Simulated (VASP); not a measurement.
# NdN: what each functional gives for the gap, part 3 of 3

How does the band gap of NdN depend on the functional? The starting structure is a measured crystal structure from the Crystallography Open Database. Cell and atoms stay as given. Meshes and data sets differ where the inputs say so.

VASP 6.6.1.

Results so far: LDA no gap; PBE no gap; r2SCAN no gap; LDA+U (Nd f 6 eV) no gap; r2SCAN+U (Nd f 3 eV) 0.077 eV; HSE06 0.546 eV.

### 9. Bands with PBE0

Level of this step: PBE0, spin-polarised from a ferromagnetic start (one magnetic atom a cell); plane waves and PAW (Nd, N) (VASP).

PBE0 keeps a quarter of exact exchange at all ranges; it tends to overshoot small gaps. This run uses a 5×5×5 mesh. It starts from the orbitals of an earlier run, not shown.

Contents of INCAR:

```
SYSTEM = NdN
PREC = Accurate
ENCUT = 460
EDIFF = 1E-06
NELM = 100
ISMEAR = 0
SIGMA = 0.03
LREAL = .FALSE.
ALGO = Normal
LHFCALC = .TRUE.
AEXX = 0.25
GGA = PE
LASPH = .TRUE.
NBANDS = 16
ISPIN = 2
MAGMOM = 3 0
LMAXMIX = 6
PRECFOCK = Fast
HFRCUT = -1
LORBIT = 11
LWAVE = .FALSE.
LCHARG = .FALSE.
KPAR = 4
```

Contents of POSCAR:

```
NdN
1.0
    0.0000000000      2.5660000000      2.5660000000
    2.5660000000      0.0000000000      2.5660000000
    2.5660000000      2.5660000000      0.0000000000
Nd N
1 1
Direct
    0.5000000000      0.5000000000      0.5000000000
    0.0000000000      0.0000000000      0.0000000000
```

Contents of KPOINTS:

```
Automatic mesh
0
Gamma
5 5 5
0 0 0
```

Contents of KPOINTS_OPT:

```
Line mode
10
Line-mode
Reciprocal
  0.00000000   0.00000000   0.00000000 GAMMA
  0.50000000   0.00000000   0.50000000 X

  0.50000000   0.00000000   0.50000000 X
  0.50000000   0.25000000   0.75000000 W

  0.50000000   0.25000000   0.75000000 W
  0.37500000   0.37500000   0.75000000 K

  0.37500000   0.37500000   0.75000000 K
  0.00000000   0.00000000   0.00000000 GAMMA

  0.00000000   0.00000000   0.00000000 GAMMA
  0.50000000   0.50000000   0.50000000 L

  0.50000000   0.50000000   0.50000000 L
  0.62500000   0.25000000   0.62500000 U

  0.62500000   0.25000000   0.62500000 U
  0.50000000   0.25000000   0.75000000 W

  0.50000000   0.25000000   0.75000000 W
  0.50000000   0.50000000   0.50000000 L

  0.50000000   0.50000000   0.50000000 L
  0.37500000   0.37500000   0.75000000 K

  0.62500000   0.25000000   0.62500000 U
  0.50000000   0.00000000   0.50000000 X
```

PAW data sets: Nd and N (PBE family, release 64).

On the command line:

```sh
$ mpirun -np 4 vasp_std
```

Numbers of over 12 decimals in the logs are rounded to 6 here.

The log of the run:

```text
[banner, memory and clock lines left out]
running    4 mpi-ranks, on    1 nodes
[...]
LDA part: xc-table for (Slater+PW92), standard interpolation
 found WAVECAR, reading the header
 POSCAR, INCAR and KPOINTS ok, starting setup
[...]
HFRCUT set to (new)   10.027834
 reading WAVECAR
 the WAVECAR file was read successfully
 initial charge from wavefunction
 entering main loop
       N       E                     dE             d eps       ncg     rms          rms(c)
DAV:   1    -0.252022972732E+02   -0.25202E+02   -0.66770E+00  1056   0.551E+01    0.887E+00
DAV:   2    -0.279911164358E+02   -0.27888E+01   -0.26966E+00  1056   0.412E+01    0.551E+00
DAV:   3    -0.283196806435E+02   -0.32856E+00   -0.27640E-01  1112   0.103E+01    0.293E+00
DAV:   4    -0.283262086164E+02   -0.65280E-02   -0.53492E-02  1184   0.629E+00    0.157E+00
[...]
DAV:  12    -0.283342769368E+02   -0.21862E-05   -0.26071E-06   776   0.306E-02    0.268E-02
DAV:  13    -0.283342783469E+02   -0.14101E-05   -0.47461E-07   592   0.231E-02    0.155E-02
DAV:  14    -0.283342785010E+02   -0.15409E-06   -0.63118E-07   504   0.166E-02
   1 F= -.28334279E+02 E0= -.28334279E+02  d E =-.174887E-28  mag=     3.0000
 Start KPOINTS_OPT (optional k-point list driver)
k-point batch [1-10\100]
       N       E                     dE             ncg
DAV:   1     0.107644726073E+03   -0.35102E+04      744
DAV:   2    -0.119986279553E+04   -0.13075E+04      968
DAV:   3    -0.138778830756E+04   -0.18793E+03     1136
DAV:   4    -0.139917756537E+04   -0.11389E+02     1104
[...]
DAV:  10    -0.140128369642E+04   -0.51219E-04     1104
DAV:  11    -0.140128370334E+04   -0.69206E-05      880
DAV:  12    -0.140128370428E+04   -0.94422E-06      672
[...]
k-point batch [91-100\100]
       N       E                     dE             ncg
DAV:   1    -0.904343264056E+02   -0.71952E+04      784
DAV:   2    -0.124836302489E+04   -0.11579E+04     1016
DAV:   3    -0.141267442913E+04   -0.16431E+03     1128
DAV:   4    -0.142481212514E+04   -0.12138E+02      984
[...]
DAV:  10    -0.142725306272E+04   -0.35263E-04      952
DAV:  11    -0.142725306761E+04   -0.48899E-05      808
DAV:  12    -0.142725306818E+04   -0.57161E-06      480
```

Wall time 17 min (4 MPI ranks of Intel Xeon 6975P-C (Granite Rapids), shared host); peak memory 0.85 GiB; 67 min of CPU time.

OUTCAR, selected parts (step 9):

```text
 POSITION                                       TOTAL-FORCE (eV/Angst)
 -----------------------------------------------------------------------------------
      2.56600      2.56600      2.56600        -0.000000      0.000000      0.000000
      0.00000      0.00000      0.00000         0.000000     -0.000000     -0.000000
 -----------------------------------------------------------------------------------
    total drift:                               -0.000000     -0.000001      0.000001

  FREE ENERGIE OF THE ION-ELECTRON SYSTEM (eV)
  ---------------------------------------------------
  free  energy   TOTEN  =       -28.3342785010 eV

  energy  without entropy=      -28.3342785010  energy(sigma->0) =      -28.33427850

 magnetization (x)
# of ion       s       p       d       f       tot
--------------------------------------------------
    1       -0.014  -0.090   0.038   2.917   2.852
    2       -0.006  -0.065   0.000   0.000  -0.072
--------------------------------------------------
tot         -0.020  -0.155   0.038   2.917   2.780

[... 2 parts as in an earlier step ...]

[... 1 further part left out ...]
[key lines of the parts left out:]
E-fermi :   4.4226
```

PBE0 gives a direct gap of 1.165 eV.

### 10. Comparison

```tsv
level	ended	gap (eV)	least direct gap (eV)	mesh	core minutes
LDA	converged	none	-	8×8×8	1.47
PBE	converged	none	-	8×8×8	1.73
r2SCAN	converged	none	-	8×8×8	9.27
TB-mBJ	stopped by VASP	-	-	8×8×8	7.2
LDA+U (Nd f 6 eV)	converged	none	-	8×8×8	1.73
r2SCAN+U (Nd f 3 eV)	converged	0.077	0.077	8×8×8	7.73
HSE06	converged	0.546	0.546	5×5×5	67.9
PBE0	converged	1.165	1.165	5×5×5	66.9
```

Core minutes are wall time times ranks of the run shown, on a shared host.

### 11. What came out

| Property | Result |
| --- | --- |
| gap, LDA | no gap |
| gap, PBE | no gap |
| gap, r2SCAN | no gap |
| gap, LDA+U (Nd f 6 eV) | no gap |
| gap, r2SCAN+U (Nd f 3 eV) | 0.077 eV |
| gap, HSE06 | 0.546 eV |
| gap, PBE0 | 1.165 eV |

What this shows: Without spin-orbit coupling the gap of NdN runs from 0.077 eV (r2SCAN+U (Nd f 3 eV)) to 1.165 eV (PBE0), while LDA, PBE, r2SCAN and LDA+U (Nd f 6 eV) give none. No run with spin-orbit coupling gave a result here, and with elements this heavy it can change the gap or reorder the bands. LASPH is on in some of these runs and off in others, which adds a little to the differences. The magnetic order was set by hand, and the gap can differ in another. Direct gaps are counted within one spin. These are gaps between Kohn-Sham or generalised Kohn-Sham levels of a static lattice, without excitons or temperature. No result to use came from TB-mBJ. Further runs on this material are not shown.

[Lines on the potential files, build, host, timing and source positions are cut from VASP's logs without a mark.]

[Logs are printed without paths, hosts, clocks, repeated set-up lines and the standing remarks that a program may print on its own settings, such as how far it seeks lower states.]

[Hosts, paths, dates, database ids (printed as entryN), source tags and the programs' standing remarks are cut or masked in the printed files.]
